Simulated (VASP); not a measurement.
# ZrHg3 (Pm-3m) in VASP: notebook, part 2 of 2

VASP 6.6.1. Earlier steps stand in the parts before.

## Step 4: Electric field gradients, PBEsol (21.00 Å³/atom)

This run uses another cell than the first one, of 21.00 Å³/atom.

File INCAR:

```
SYSTEM = ZrHg3
PREC = Accurate
ENCUT = 520
EDIFF = 1E-8
ISMEAR = -1
SIGMA = 0.05
LREAL = .False.
LASPH = .True.
NELM = 80
ALGO = Normal
ISIF = 2
LWAVE = .False.
LCHARG = .False.
GGA = PS
LEFG = .True.
NBANDS = 32
```

File KPOINTS:

```
Automatic mesh
0
Gamma
  8 8 8
  0 0 0
```

File POSCAR:

```
ZrHg3
1.0
    4.3797024321      0.0000000000      0.0000000000
    0.0000000000      4.3797024321      0.0000000000
    0.0000000000      0.0000000000      4.3797024321
Zr Hg
1 3
Direct
    0.0000000000      0.0000000000      0.0000000000
    0.0000000000      0.5000000000      0.5000000000
    0.5000000000      0.0000000000      0.5000000000
    0.5000000000      0.5000000000      0.0000000000
```

Potentials or basis: VASP PAW PBE potentials, release 64 (Zr_sv, Hg).

Run with:

```console
cat potpaw_PBE.64/Zr_sv/POTCAR potpaw_PBE.64/Hg/POTCAR > POTCAR
mpirun -np 1 vasp_std > vasp.out
```

OUTCAR:

```text
SYSTEM = ZrHg3
   PREC = Accurate
   ENCUT = 520
   EDIFF = 1E-8
   ISMEAR = -1
   LREAL = .False.
   LASPH = .True.
   NELM = 80
   ISIF = 2
   GGA = PS

 ion  position               nearest neighbor table
   1  0.000  0.000  0.000-   2 3.10   3 3.10   4 3.10   2 3.10   3 3.10   2 3.10   4 3.10   2 3.10
                             3 3.10   4 3.10   3 3.10   4 3.10
   2  0.000  0.500  0.500-   1 3.10   3 3.10   4 3.10   1 3.10   4 3.10   1 3.10   3 3.10   1 3.10
                             3 3.10   4 3.10   4 3.10   3 3.10
   3  0.500  0.000  0.500-   1 3.10   2 3.10   4 3.10   1 3.10   4 3.10   2 3.10   4 3.10   4 3.10
                             1 3.10   2 3.10   1 3.10   2 3.10
   4  0.500  0.500  0.000-   1 3.10   2 3.10   3 3.10   2 3.10   3 3.10   1 3.10   3 3.10   3 3.10
                             1 3.10   2 3.10   2 3.10   1 3.10

  LATTYP: Found a simple cubic cell.
 ALAT       =     4.3797024321

  Lattice vectors:

 A1 = (   4.3797024321,   0.0000000000,   0.0000000000)
 A2 = (   0.0000000000,   4.3797024321,   0.0000000000)
 A3 = (   0.0000000000,   0.0000000000,   4.3797024321)

Analysis of symmetry for initial positions (statically):
=====================================================================
 Subroutine PRICEL returns:
 Original cell was already a primitive cell.

 Routine SETGRP: Setting up the symmetry group for a
 simple cubic supercell.

 Subroutine GETGRP returns: Found 48 space group operations
 (whereof 48 operations were pure point group operations)
 out of a pool of 48 trial point group operations.

The static configuration has the point symmetry O_h .

Analysis of symmetry for dynamics (positions and initial velocities):
=====================================================================
 Subroutine PRICEL returns:
 Original cell was already a primitive cell.

 Routine SETGRP: Setting up the symmetry group for a
 simple cubic supercell.

 Subroutine GETGRP returns: Found 48 space group operations
 (whereof 48 operations were pure point group operations)
 out of a pool of 48 trial point group operations.

The dynamic configuration has the point symmetry O_h .

 Subroutine INISYM returns: Found 48 space group operations
 (whereof 48 operations are pure point group operations),
 and found     1 'primitive' translations

----------------------------------------------------------------------------------------

                                     Primitive cell

  volume of cell :      84.0105

  direct lattice vectors                    reciprocal lattice vectors
     4.379702432  0.000000000  0.000000000     0.228326014  0.000000000  0.000000000
     0.000000000  4.379702432  0.000000000     0.000000000  0.228326014  0.000000000
     0.000000000  0.000000000  4.379702432     0.000000000  0.000000000  0.228326014

  length of vectors
     4.379702432  4.379702432  4.379702432     0.228326014  0.228326014  0.228326014

  position of ions in fractional coordinates (direct lattice)
     0.000000000  0.000000000  0.000000000
     0.000000000  0.500000000  0.500000000
     0.500000000  0.000000000  0.500000000
[... 96 lines left out ...]
   EFERMI_NEDOS =   21; number of points for ismear=-14 and -15
   IALGO  =     38    algorithm
   IMIX   =      4    mixing-type and parameters
     AMIX     =   0.40;   BMIX     =  1.00
     AMIX_MAG =   1.60;   BMIX_MAG =  1.00
  volume/ion in A,a.u.               =      21.00       141.73
  Fermi-wavevector in a.u.,A,eV,Ry     =   1.358451  2.567100 25.108043  1.845389
  Thomas-Fermi vector in A             =   2.485283
   LORBIT       =      0    0 simple, 1 ext, 2 COOP (PROOUT), +10 PAW based schemes
   GGA     = PS    functional components
   LHFCALC =     F    Hartree Fock is set to
   AEXX    =    0.0000 exact exchange contribution
   IVDW    =     0    specifies the selected vdW correction
   LEPSILON=     F    determine dielectric tensor
   LRPA    =     F    only Hartree local field effects (RPA)
 non-spin polarized calculation
  energy-cutoff  :      520.00
  volume of cell :       84.01
 maximum number of plane-waves:      2301
 NGX is ok and might be reduce to    36
   NGX = 17   NGY = 17   NGZ = 17

 number of electron      48.0000003 magnetization

 Free energy of the ion-electron system (eV)
  ---------------------------------------------------
  ext. energy  EPLUGINS =         0.00000000
  ---------------------------------------------------
  free energy    TOTEN  =       -11.55702928 eV

  energy without entropy =      -11.52422073  energy(sigma->0) =      -11.54062501

 E-fermi :   5.2155     XC(G=0): -11.7271

 val. band max:        5.2099233510   @ k =   0.2500   0.2500   0.2500
 cond. band min:       5.2196160930   @ k =   0.2500   0.1250   0.0000
 fundamental gap:      0.0096927420
 Fermi energy:         5.2155479544

 k-point     1 :       0.0000    0.0000    0.0000
  band No.  band energies     occupation
      1     -44.0194      2.00000
      2     -22.0565      2.00000
      3     -22.0565      2.00000
      4     -22.0565      2.00000
      5      -4.2700      2.00000
      6      -3.1279      2.00000
[... 829 lines left out ...]
     31      11.0853      0.00000
     32      12.7508      0.00000

 [... further k-points ...]

------------------------ aborting loop because EDIFF is reached ----------------------------------------

  FORCE on cell =-STRESS in cart. coord.  units (eV):
  Direction    XX          YY          ZZ          XY          YZ          ZX
  --------------------------------------------------------------------------------------
  -------------------------------------------------------------------------------------
  Total       -0.3898075     -0.3898075     -0.3898075     -0.0000000      0.0000000     -0.0000000
  in kB       -7.4340758     -7.4340758     -7.4340758     -0.0000000      0.0000000     -0.0000000
  external PRESSURE =      -7.4340758 kB  Pullay stress =       0.0000000 kB

 VOLUME and BASIS-vectors are now :
 -----------------------------------------------------------------------------
  energy-cutoff  :      520.00
  volume of cell :       84.01
      direct lattice vectors                 reciprocal lattice vectors
     4.379702432  0.000000000  0.000000000     0.228326014  0.000000000  0.000000000
     0.000000000  4.379702432  0.000000000     0.000000000  0.228326014  0.000000000
     0.000000000  0.000000000  4.379702432     0.000000000  0.000000000  0.228326014

 POSITION                                       TOTAL-FORCE (eV/Angst)
 -----------------------------------------------------------------------------------
      0.00000      0.00000      0.00000         0.000000      0.000000      0.000000
      0.00000      2.18985      2.18985         0.000000      0.000000      0.000000
      2.18985      0.00000      2.18985         0.000000      0.000000      0.000000
      2.18985      2.18985      0.00000         0.000000      0.000000      0.000000
 -----------------------------------------------------------------------------------
    total drift:                                0.000000      0.000000      0.000000

  FREE ENERGIE OF THE ION-ELECTRON SYSTEM (eV)
  ---------------------------------------------------
  free  energy   TOTEN  =       -11.5570292784 eV

  energy  without entropy=      -11.5242207320  energy(sigma->0) =      -11.54062501

 Electric field gradients (V/A^2)
---------------------------------------------------------------------
 ion       V_xx      V_yy      V_zz      V_xy      V_xz      V_yz
---------------------------------------------------------------------
   1       0.000     0.000    -0.000     0.000     0.000    -0.000
   2     213.943  -106.972  -106.972     0.000    -0.000    -0.000
   3    -106.972   213.943  -106.972    -0.000    -0.000    -0.000
   4    -106.972  -106.972   213.943    -0.000     0.000    -0.000
---------------------------------------------------------------------

 Electric field gradients after diagonalization (V/A^2)
 (convention: |V_zz| > |V_xx| > |V_yy|)
----------------------------------------------------------------------
 ion       V_xx      V_yy      V_zz     asymmetry (V_yy - V_xx)/ V_zz
----------------------------------------------------------------------
   1       0.000     0.000    -0.000       0.445
   2    -106.972  -106.972   213.943       0.000
   3    -106.972  -106.972   213.943       0.000
   4    -106.972  -106.972   213.943       0.000
----------------------------------------------------------------------

           NMR quadrupolar parameters

 Cq : quadrupolar parameter    Cq=e*Q*V_zz/h
 eta: asymmetry parameters     (V_yy - V_xx)/ V_zz
 Q  : nuclear electric quadrupole moment in mb (millibarn)
----------------------------------------------------------------------
 ion       Cq(MHz)       eta       Q (mb)
----------------------------------------------------------------------
   1      -0.000       0.445       1.000
   2       0.517       0.000       1.000
   3       0.517       0.000       1.000
   4       0.517       0.000       1.000
----------------------------------------------------------------------
```

Run time: 73 s. Hardware: 1 thread of Intel Xeon Platinum 8488C (Sapphire Rapids), shared host; peak memory 0.25 GiB.

Results:

```
Free energy                             : -11.5570 eV
Pressure                                : -0.7 GPa
Band gap on the k mesh                  : zero (bands 24 and 25 overlap by 2.04 eV)
Largest electric field gradient by atom : Zr +0.0; Hg +213.9 V/Å²
```

Levels at points of the mesh, in eV from the Fermi level:
| k point | band 22 | band 23 | band 24 | band 25 | band 26 | band 27 |
| --- | --- | --- | --- | --- | --- | --- |
| (0.00, 0.00, 0.00) | -0.92 | 0.07 | 0.07 | 0.07 | 2.15 | 2.15 |
| (0.50, 0.00, 0.00) | -0.50 | -0.50 | -0.15 | 0.57 | 1.45 | 2.02 |
| (0.50, 0.50, 0.00) | -3.59 | -2.95 | 0.18 | 0.18 | 1.67 | 2.50 |
| (0.50, 0.50, 0.50) | -2.68 | -2.18 | -1.25 | -1.25 | -1.25 | 2.23 |

Electric field gradients, principal values (V/Å²):
| atom | least | middle | greatest (by size) |
| --- | --- | --- | --- |
| 1 Zr | 0.000 | 0.000 | 0.000 |
| 2 Hg | -106.972 | -106.972 | 213.943 |
| 3 Hg | -106.972 | -106.972 | 213.943 |
| 4 Hg | -106.972 | -106.972 | 213.943 |

Caveat: without QUAD_EFG the Cq values of the log hold for a quadrupole moment of 1 mb, not for the nuclei; the PAW data sets were made with another functional, which shifts forces and pressure a little; spin-orbit coupling is left out, which moves the levels of the heavy elements.

## Step 5: Overview

| cell | gap on the mesh (eV) | pressure (GPa) |
| --- | --- | --- |
| a = 4.276 Å, 4 atoms | none | 7.9 |
| a = 4.336 Å, 4 atoms | none | 2.5 |
| a = 4.380 Å, 4 atoms | none | -0.7 |

Alike in all rows: task electric field gradients; level PBEsol; potentials or basis VASP PAW PBE potentials, release 64 (Zr_sv, Hg); no spin polarisation; k mesh 8 × 8 × 8; cutoff (eV) 520; smearing fermi-dirac 0.05 eV.

Caveats: the PAW data sets were made with another functional, which shifts forces and pressure a little; spin-orbit coupling is left out, which moves the levels of the heavy elements; the cell stands under pressure (at least some runs).

Total energies depend on the potentials used, so only differences within one code and one set of settings carry meaning.
